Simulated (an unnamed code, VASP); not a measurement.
**YN: VASP beside the unnamed code**

Wanted: the spread between two codes on one cell, functional and k mesh.

Method: plane waves, with VASP 6.6.1 beside it; relaxation of cell and atoms at PBE with D3(BJ), in the unnamed code.

## Step 1: Starting point

Symmetry: Fm-3m, No. 225, cubic system. The conventional cell has a = 4.894 Å, b = 4.894 Å, c = 4.894 Å, α = 90.00°, β = 90.00°, γ = 90.00°. Nearest to Y lie 6 N at 2.45 Å. Nearest to N lie 6 Y at 2.45 Å. Farther neighbours and most contacts between anions are not listed.

## Step 2: VASP: relaxation of cell and atoms, PBE with D3(BJ)

The relaxed volume is the usual yardstick between codes: its relative difference is about their pressure difference at one cell divided by the bulk modulus.

Lines of VASP's logs that name or quote its potential files are left out.

Input file INCAR:

```
SYSTEM = YN
PREC = Accurate
ENCUT = 560
EDIFF = 1E-06
NELM = 100
ISMEAR = -1
SIGMA = 0.05
LREAL = .FALSE.
ALGO = Normal
GGA = PE
IVDW = 12
NBANDS = 14
LASPH = .TRUE.
LORBIT = 11
LWAVE = .FALSE.
LCHARG = .FALSE.
KPAR = 2
IBRION = 2
NSW = 60
ISIF = 3
EDIFFG = -0.01
```

Input file POSCAR:

```
YN
1.0
    0.0000000000      2.4467500000      2.4467500000
    2.4467500000      0.0000000000      2.4467500000
    2.4467500000      2.4467500000      0.0000000000
Y N
1 1
Direct
    0.5000000000      0.5000000000      0.5000000000
    0.0000000000      0.0000000000      0.0000000000
```

Input file KPOINTS:

```
Automatic mesh
0
Gamma
8 8 8
0 0 0
```

The projector-augmented-wave data sets are Y_sv and N (PBE family, release 64).

Launch:

```console
> mpirun -np 2 vasp_std
```

Numbers of over 12 decimals in the logs are rounded to 6 here.

What it wrote:

```text
[banner, memory and clock lines left out]
running    2 mpi-ranks, on    1 nodes
 distrk:  each k-point on    1 cores,    2 groups
 distr:  one band on    1 cores,    1 groups

 POSCAR found type information on POSCAR Y N
 POSCAR found :  2 types and       2 ions
 LDA part: xc-table for (Slater+PW92), standard interpolation
 POSCAR, INCAR and KPOINTS ok, starting setup
 FFT: planning ... GRIDC
 FFT: planning ... GRID_SOFT
 FFT: planning ... GRID
 WAVECAR not read
 entering main loop
       N       E                     dE             d eps       ncg     rms          rms(c)
DAV:   1     0.535543889615E+02    0.53554E+02   -0.84800E+03   812   0.120E+03
DAV:   2    -0.179646325817E+02   -0.71519E+02   -0.65275E+02  1096   0.246E+02
DAV:   3    -0.218348549632E+02   -0.38702E+01   -0.38494E+01  1114   0.473E+01
DAV:   4    -0.219249101075E+02   -0.90055E-01   -0.90011E-01   978   0.583E+00
DAV:   5    -0.219269781269E+02   -0.20680E-02   -0.20680E-02  1012   0.700E-01    0.308E+01
DAV:   6    -0.184385624236E+02    0.34884E+01   -0.10124E+01   914   0.268E+01    0.331E+01
DAV:   7    -0.182520562597E+02    0.18651E+00   -0.93066E-01   960   0.718E+00    0.240E+01
DAV:   8    -0.182454423524E+02    0.66139E-02   -0.32616E-01  1058   0.497E+00    0.985E+00
DAV:   9    -0.182263391843E+02    0.19103E-01   -0.38268E-02   896   0.186E+00    0.121E+00
DAV:  10    -0.182268545157E+02   -0.51533E-03   -0.20449E-03  1042   0.382E-01    0.723E-01
DAV:  11    -0.182269701718E+02   -0.11566E-03   -0.24047E-04   908   0.160E-01    0.188E-01
DAV:  12    -0.182269670422E+02    0.31296E-05   -0.38274E-05  1024   0.477E-02    0.710E-03
DAV:  13    -0.182269670597E+02   -0.17532E-07   -0.80876E-07   656   0.946E-03
   1 F= -.18872056E+02 E0= -.18871823E+02  d E =-.188721E+02
 curvature:   0.00 expect dE= 0.000E+00 dE for cont linesearch  0.000E+00
 trial: gam= 0.00000 g(F)=  0.536E-59 g(S)=  0.164E-01 ort = 0.000E+00 (trialstep = 0.100E+01)
 search vector abs. value=  0.164E-01
 bond charge predicted
       N       E                     dE             d eps       ncg     rms          rms(c)
DAV:   1    -0.183106630717E+02   -0.83696E-01   -0.22821E+00  1208   0.115E+01    0.357E+00
DAV:   2    -0.182168117870E+02    0.93851E-01   -0.15127E-01  1024   0.311E+00    0.146E+00
DAV:   3    -0.181981123755E+02    0.18699E-01   -0.84638E-02  1280   0.191E+00    0.156E+00
DAV:   4    -0.181985940333E+02   -0.48166E-03   -0.73303E-03  1224   0.610E-01    0.104E+00
DAV:   5    -0.182018201240E+02   -0.32261E-02   -0.37668E-03  1302   0.350E-01    0.117E-01
DAV:   6    -0.182018185496E+02    0.15744E-05   -0.39414E-04  1120   0.149E-01    0.123E-01
DAV:   7    -0.182019159271E+02   -0.97377E-04   -0.11539E-04  1226   0.866E-02    0.543E-03
DAV:   8    -0.182019154637E+02    0.46338E-06   -0.41275E-06   852   0.166E-02
   2 F= -.18870812E+02 E0= -.18870493E+02  d E =0.124423E-02
 trial-energy change:    0.001244  1 .order    0.001617   -0.016445    0.019679
 step:   0.4707(harm=  0.4552)  dis= 0.00000  next Energy=   -18.875965 (dE=-0.391E-02)
 bond charge predicted
       N       E                     dE             d eps       ncg     rms          rms(c)
DAV:   1    -0.182506710756E+02   -0.48755E-01   -0.63851E-01  1242   0.603E+00    0.188E+00
DAV:   2    -0.182234613666E+02    0.27210E-01   -0.46382E-02  1060   0.170E+00    0.811E-01
DAV:   3    -0.182185418949E+02    0.49195E-02   -0.27026E-02  1282   0.102E+00    0.843E-01
DAV:   4    -0.182188051598E+02   -0.26326E-03   -0.15683E-03  1158   0.292E-01    0.570E-01
DAV:   5    -0.182198014204E+02   -0.99626E-03   -0.12162E-03  1306   0.200E-01    0.660E-02
DAV:   6    -0.182198030140E+02   -0.15936E-05   -0.67372E-05  1128   0.629E-02    0.434E-02
DAV:   7    -0.182198254185E+02   -0.22405E-04   -0.32389E-05  1312   0.391E-02    0.237E-03
DAV:   8    -0.182198254815E+02   -0.63000E-07   -0.69521E-07   584   0.574E-03
   3 F= -.18875971E+02 E0= -.18875699E+02  d E =-.391452E-02
 curvature:  -0.23 expect dE=-0.315E-09 dE for cont linesearch -0.315E-09
 trial: gam= 0.00000 g(F)=  0.649E-59 g(S)=  0.138E-08 ort =-0.477E-05 (trialstep = 0.894E+00)
 search vector abs. value=  0.148E-08
 reached required accuracy - stopping structural energy minimisation
```

OUTCAR, selected parts (step 2):

```text
ion  position               nearest neighbor table
   1  0.500  0.500  0.500-   2 2.45   2 2.45   2 2.45   2 2.45   2 2.45   2 2.45
   2  0.000  0.000  0.000-   1 2.45   1 2.45   1 2.45   1 2.45   1 2.45   1 2.45

  LATTYP: Found a face centered cubic cell.
 ALAT       =     4.8935000000

 Subroutine GETGRP returns: Found 48 space group operations
 (whereof 48 operations were pure point group operations)

The static configuration has the point symmetry O_h .

 Found     29 irreducible k-points:

   k-points           NKPTS =     29   k-points in BZ     NKDIM =     29   number of bands    NBANDS=     14

   dimension x,y,z NGX =    28 NGY =   28 NGZ =   28
   dimension x,y,z NGXF=    56 NGYF=   56 NGZF=   56

   ENCUT  =  560.0 eV  41.16 Ry    6.42 a.u.   6.68  6.68  6.68*2*pi/ulx,y,z

   NELECT =      16.0000    total number of electrons

 k-points in reciprocal lattice and weights: Automatic mesh
   0.00000000  0.00000000  0.00000000       0.002
   0.12500000  0.00000000  0.00000000       0.016
   0.25000000  0.00000000  0.00000000       0.016
   0.37500000  0.00000000  0.00000000       0.016
   0.50000000  0.00000000  0.00000000       0.008
   0.12500000  0.12500000  0.00000000       0.012
   0.25000000  0.12500000  0.00000000       0.047
   0.37500000  0.12500000  0.00000000       0.047
   0.50000000  0.12500000  0.00000000       0.047
[...]
-0.37500000  0.50000000  0.12500000       0.023
  -0.25000000  0.50000000  0.25000000       0.012

 Edisp (eV)   -0.66890

 average (electrostatic) potential at core
       1 -34.4530       2 -62.5527

 E-fermi :   4.3183

 k-point     1 :       0.0000    0.0000    0.0000
  band No.  band energies     occupation
    ...
      4     -16.1703      2.00000
      5      -8.7137      2.00000
      6       4.2357      1.67822
      7       4.2357      1.67822
      8       4.2357      1.67822
      9       7.3964      0.00000
     10       7.3964      0.00000
     11       7.3964      0.00000
     12       8.5128      0.00000
     13       9.4093      0.00000
    ...

 k-point     2 :       0.1250    0.0000    0.0000
  band No.  band energies     occupation
    ...
      4     -16.1833      2.00000
      5      -8.4373      2.00000
      6       3.3246      2.00000
      7       3.7279      1.99999
      8       3.7279      1.99999
      9       7.5116      0.00000
     10       7.7769      0.00000
     11       7.7769      0.00000
     12       9.3678      0.00000
     13      10.1854      0.00000
    ...

 k-point     3 :       0.2500    0.0000    0.0000
  band No.  band energies     occupation
    ...
      4     -16.2142      2.00000
      5      -7.7939      2.00000
      6       1.7868      2.00000
      7       2.8440      2.00000
      8       2.8440      2.00000
      9       7.9360      0.00000
     10       8.7556      0.00000
     11       8.7556      0.00000
     12      10.9069      0.00000
     13      11.8795      0.00000
    ...

 Edisp (eV)   -0.65615

  Total       0.00014     0.00014     0.00014     0.00000     0.00000    -0.00000
  in kB       0.00769     0.00769     0.00769     0.00000     0.00000    -0.00000
  external pressure =        0.01 kB  Pullay stress =        0.00 kB

  energy-cutoff  :      560.00
  volume of cell :       28.82
      direct lattice vectors                 reciprocal lattice vectors
     0.000000000  2.433508021  2.433508021    -0.205464702  0.205464702  0.205464702
     2.433508021  0.000000000  2.433508021     0.205464702 -0.205464702  0.205464702
     2.433508021  2.433508021 -0.000000000     0.205464702  0.205464702 -0.205464702

 POSITION                                       TOTAL-FORCE (eV/Angst)
 -----------------------------------------------------------------------------------
      2.43351      2.43351      2.43351        -0.000000      0.000000      0.000000
      0.00000      0.00000     -0.00000         0.000000     -0.000000     -0.000000
 -----------------------------------------------------------------------------------
    total drift:                                0.000000      0.000000      0.000000

  FREE ENERGIE OF THE ION-ELECTRON SYSTEM (eV)
  ---------------------------------------------------
  free  energy   TOTEN  =       -18.8759708977 eV

  energy  without entropy=      -18.8754273068  energy(sigma->0) =      -18.87569910

 reached required accuracy - stopping structural energy minimisation

 total charge
# of ion       s       p       d       f       tot
--------------------------------------------------
    1        2.196   6.554   1.082   0.097   9.930
    2        1.243   2.418   0.000   0.000   3.661
--------------------------------------------------
tot          3.440   8.972   1.082   0.097  13.591

[... 3 further parts left out ...]
```

CONTCAR:

```
YN
   1.00000000000000
     0.0000000000000000    2.4335080214499727    2.4335080214499727
     2.4335080214499727    0.0000000000000000    2.4335080214499727
     2.4335080214499727    2.4335080214499727   -0.0000000000000000
  Y               N
     1     1
Direct
     0.5000000000000000    0.5000000000000000    0.5000000000000000
     0.0000000000000000    0.0000000000000000    0.0000000000000000
```

## Step 3: unnamed code: relaxation of cell and atoms, PBE with D3(BJ)

The unnamed code runs on its default PAW (the set named soft_2) files.

The same cell, functional, mesh and smearing now go to the unnamed code, which takes its cutoff from its data sets.

Input file input.yaml:

```yaml
crystal:
  lattice:
    - [0.0, 2.44675, 2.44675]
    - [2.44675, 0.0, 2.44675]
    - [2.44675, 2.44675, 0.0]
  atoms:
    - { symbol: "Y", position: [0.5, 0.5, 0.5] }
    - { symbol: "N", position: [0.0, 0.0, 0.0] }
hamiltonian:
  xc: pbe
  pseudopotentials: { kind: paw }
  dispersion: d3bj
kpoints:
  mp_grid: { grid: [8, 8, 8] }
scf:
  occupations: { method: fermi_dirac, width: 0.05 }
relax:
  f_tol: 0.01
  max_steps: 60
  cell: { stress_tol: 0.05 }
output:
  forces: true
  stress: true
```

Launch:

```console
> dft run input.yaml --threads 4 --pin off --max-ram 9216MiB --backend cpu --events-out ev --progress --plain --runs-dir out
```

What it wrote:

```text
Engine: dft, aarch64-unknown-linux-gnu
Pseudopotentials: kind: paw
Pseudopotential: Y, paw, valence charge 11, recommended cutoff 420 eV (normal), Y.paw
Pseudopotential: N, paw, valence charge 5, recommended cutoff 420 eV (normal), N.paw
Functional definition: PBE
  parameter kappa = 0.804
  parameter beta = 0.066725
  exchange = pbe_x(kappa = kappa, mu = beta*pi^2/3)
  correlation = pbe_c(beta = beta)
Crystal: 2 atoms, lattice volume = 29.295 Å³
Basis set: ecut = 420 eV, 537 PW (Γ), exchange–correlation on 48×48×48 points (8 copies of the dense FFT grid, shifted against one another)
Bands: 12, of which v1, the nominal top of the filled ones, is band 8 counted from 1 (7 counted from 0)
Symmetry: 48 space group operations
Space group: Fm-3m (ITA 225), of the structure as read, at distance tolerance 3.1e-5 Å
k-points: 29 of 512
Non-local potential: Y, projectors of the file, l = 0: 3, l = 1: 2, l = 2: 2, l = 3: 1
Non-local potential: N, projectors of the file, l = 0: 2, l = 1: 2, l = 2: 1
PAW form: soft (Blöchl's): semilocal exchange-correlation on the pseudo side does not see the compensation charge
PAW one-centre angular grid: Y, 590 points (default); XC on 64 Gauss nodes
PAW one-centre angular grid: N, 110 points (default); XC on 64 Gauss nodes
Initial density: superposition of atomic densities (neutral atoms: chi_scale 0, normalization atom), corrected by the library's trained network
Initial wavefunctions: pseudopotential atomic-orbital guess
Functional: x = pbe(κ = 0.804, μ = 0.219515), c = pbe(β = 0.066725)
SCF iter   1: F=—  HF=-4236.723850 eV  |F-HF|=—  |Δ(HF+E_count)|=         —  Δρ=4.60e-4  dr2=3.93e-5  ethr=1.77e-3  ⟨swp⟩=5.4  Hψ=1826  notcnv=0
preconditioner: auto → none  [insulator: Δε(μ)=0.197 eV  Ē_g=16.985 eV  σ=0.050 eV  W_gap=0.76  n_scr=8 (ndim 8)  ℏωp=25.7 eV  f_vac=0.000  D(μ)=0.05/eV (n_scr^D=0)  ε∞_Penn≈3.3]
SCF iter   2: F=—  HF=-4236.723544 eV  |F-HF|=—  |Δ(HF+E_count)|=   3.06e-4  Δρ=2.03e-4  dr2=3.66e-6  ethr=2.46e-7  ⟨swp⟩=2.9  Hψ=888  notcnv=0
SCF iter   3: F=—  HF=-4236.723557 eV  |F-HF|=—  |Δ(HF+E_count)|=   1.33e-5  Δρ=1.09e-4  dr2=8.62e-7  ethr=2.29e-8  ⟨swp⟩=2.3  Hψ=561  notcnv=0
iter 4 did not close the SCF: its close was put off for the readings that it lacked (scf_convergence_deferred on its scf_iter line)
SCF iter   4: F=-4236.723563 eV  HF=-4236.723563 eV  |F-HF|=1.59e-10  |Δ(HF+E_count)|=   6.26e-6  Δρ=8.01e-6  dr2=1.06e-8  ethr=5.39e-9  ⟨swp⟩=2.0  Hψ=552  notcnv=0
iter 5 did not close the SCF: its close was put off for the readings that it lacked (scf_convergence_deferred on its scf_iter line)
SCF iter   5: F=-4236.723563 eV  HF=-4236.723563 eV  |F-HF|=6.94e-10  |Δ(HF+E_count)|=   6.10e-9  Δρ=3.03e-6  dr2=1.53e-9  ethr=6.61e-11  ⟨swp⟩=2.4  Hψ=499  notcnv=0
SCF iter   6: F=-4236.723563 eV  HF=-4236.723563 eV  |F-HF|=3.64e-12  |Δ(HF+E_count)|=  3.63e-10  Δρ=1.59e-7  dr2=6.38e-12  ethr=9.59e-12  ⟨swp⟩=1.1  Hψ=1031  notcnv=0
SCF 1 converged in 6 iterations: F = -4236.723563 eV  dr2 = 6.38e-12
  greatest PAW one-centre occupation: 0.993 electrons in one spin orbital (limit 2), on the Y atom at site 0 (counted from 0), in its partial waves of l = 0
relax step   1: F+E_penalty+E_count = -4236.72356325 eV  Δ(F+E_penalty+E_count) = +0.000e0 eV  max|allowed force component| = 8.441e-29 eV/Å  Δτ_max = 0.0000 Å  P = -2.418 GPa  Ω = 29.295 Å³  (6 SCF iters, dr2 threshold 1.00e-7 eV, accepted)
[...]
relax step   2: F+E_penalty+E_count = -4236.72427300 eV  Δ(F+E_penalty+E_count) = -7.098e-4 eV  max|allowed force component| = 2.925e-30 eV/Å  Δτ_max = 0.0000 Å  P = +2.875 GPa  Ω = 28.399 Å³  energy of the carried Pulay correction = +1.603e-3 eV  (6 SCF iters, dr2 threshold 2.00e-7 eV, rejected (line search))
[...]
relax step   3: F+E_penalty+E_count = -4236.72756124 eV  Δ(F+E_penalty+E_count) = -3.998e-3 eV  max|allowed force component| = 5.193e-29 eV/Å  Δτ_max = 0.0000 Å  P = -0.062 GPa  Ω = 28.879 Å³  energy of the carried Pulay correction = +7.386e-4 eV  (6 SCF iters, accepted)
[...]
relax step   4: F+E_penalty+E_count = -4236.72758187 eV  Δ(F+E_penalty+E_count) = -2.063e-5 eV  max|allowed force component| = 7.494e-30 eV/Å  Δτ_max = 0.0000 Å  P = -0.001 GPa  Ω = 28.869 Å³  energy of the carried Pulay correction = +7.572e-4 eV  (7 SCF iters, dr2 threshold 9.55e-9 eV, accepted)
[...]
relax step   5: F+E_penalty+E_count = -4236.72687909 eV  Δ(F+E_penalty+E_count) = +7.028e-4 eV  max|allowed force component| = 7.001e-30 eV/Å  Δτ_max = 0.0000 Å  P = -0.042 GPa  Ω = 28.869 Å³  stress off target by 4.15e-2 GPa  SCF on the basis re-selected at this cell (its energy is not comparable with the rows above)  (8 SCF iters)
basis re-selected at this cell: Δ(F+E_penalty+E_count) = +7.028e-4 eV, ΔP = -0.041 GPa vs the last step (what re-selecting the basis moved, of the pressure what is left beyond the Pulay correction that the steps carried, after the strain that the cell walked since its last selection, with what the two solves' SCF thresholds leave and, on support functions, any second-order correction that the steps lacked; it is no m [...]
SCF converged after 8 iterations
Free energy (F): -4236.726879 eV
Harris-Foulkes:  -4236.726879 eV  (|F-HF|=1.82e-12)
Internal energy: -4236.726352 eV  (E = F + TS)
E sigma→0 (E₀):  -4236.726616 eV
Entropy (-TS):   -0.000527 eV (-0.264 meV/atom)
Fermi energy:    12.222981 eV
--- Per-component energies (eV) ---
  E_band       = -46.995588
  E_kinetic    = 438.125312
  E_local      = -598.591064  (includes V_loc(G=0)·N_el)
  E_nonlocal   = 94.822301
  E_hartree    = 184.634015
  E_xc         = -235.929293
  E_vxc        = -278.785893  (∫ρ·V_xc dr)
  E_paw        = -2952.195724  (= ΣΔE_a)
  E_vpaw       = -71.834367  (= ΣTr[D̂ρ^β])
  E_aug_tail   = 0.000095  (compensation charges beyond the density's cutoff)
  E_ewald      = -1166.936735
  E_disp       = -0.655258  (pairwise vdW)
  E_smearing   = -0.000527  (= −TS)
  E_closure    = 0.000000  (closes the sum)
  Σ components = -4236.726879   (vs F -4236.726879, Δ=0.00e0)
--- Forces (eV/Å), atoms counted from 1 ---
  atom   1  Y      0.00000000    -0.00000000    -0.00000000
  atom   2  N     -0.00000000     0.00000000    -0.00000000
  max |Σ_I F_I| component: 1.33e-29 eV/Å
--- Stress (GPa, compression-positive) ---
       -0.041537      -0.000000      -0.000000
       -0.000000      -0.041537      -0.000000
       -0.000000      -0.000000      -0.041537
  P = ⅓ Tr σ = -0.0415 GPa (-0.415 kbar)
--- Relaxed structure (4 steps of the walk, 3 accepted, 1 SCFs on fresh bases) ---
  F+E_penalty+E_count = -4236.72687909 eV   max|allowed force component| = 7.001e-30 eV/Å   (the final SCF, on the basis selected at the relaxed cell)
  cell:  # Å, volume = 28.8685 Å³
    - [0, 2.434809, 2.434809]
    - [2.434809, 0, 2.434809]
    - [2.434809, 2.434809, 0]
  atoms:
    - { symbol: Y, position: [0.5, 0.5, 0.5] }
    - { symbol: N, position: [0, 0, 0] }
```

Run time: 1.1 s. Hardware: 4 threads of Arm Neoverse V2, shared host; peak memory 0.3 GiB; 3.2 s of CPU time.

## Step 4: Side by side

Known differences besides the PAW data sets themselves: both relaxations stop at a tolerance, which leaves soft axes loose, and VASP keeps its plane-wave basis; the cutoff is 420 eV in the unnamed code and 560 eV in VASP; the unnamed code adds a Pulay correction to the stress that steers its cell, VASP none. Total energies have different zeros and are not compared.

Compared:

| quantity | unnamed code | VASP | difference |
| --- | --- | --- | --- |
| volume (Å³) | 28.87 | 28.82 | +0.16 % |
| edge a after relaxation, in the typed setting (Å) | 3.443 | 3.442 | +0.05 % |

The walks stopped with -0.04 GPa left in the unnamed code and 0.00 GPa in VASP; each walk ends within a tolerance, so the volume difference is uncertain by about these residues over the bulk modulus, most in soft cells.

## Step 5: What came out

```yaml
difference_in_volume_relaxation_of_cell_and_atoms_pbe_with_d3_bj: 0.16 %
```

The difference in volume is 0.16 % (relaxation of cell and atoms, PBE with D3(BJ)), within the 1.2 % picked in this series as the mark of a large difference, as far as the stopping tolerances let one tell. How closely two codes agree says nothing of how well the functional describes the real material.

[Lines on the potential files, build, host, timing and source positions are cut from VASP's logs without a mark.]

[Logs are printed without paths, hosts, clocks, repeated set-up lines and the standing remarks that a program may print on its own settings, such as how far it seeks lower states.]

[Hosts, paths, dates, database ids (printed as entryN), source tags and the programs' standing remarks are cut or masked in the printed files.]
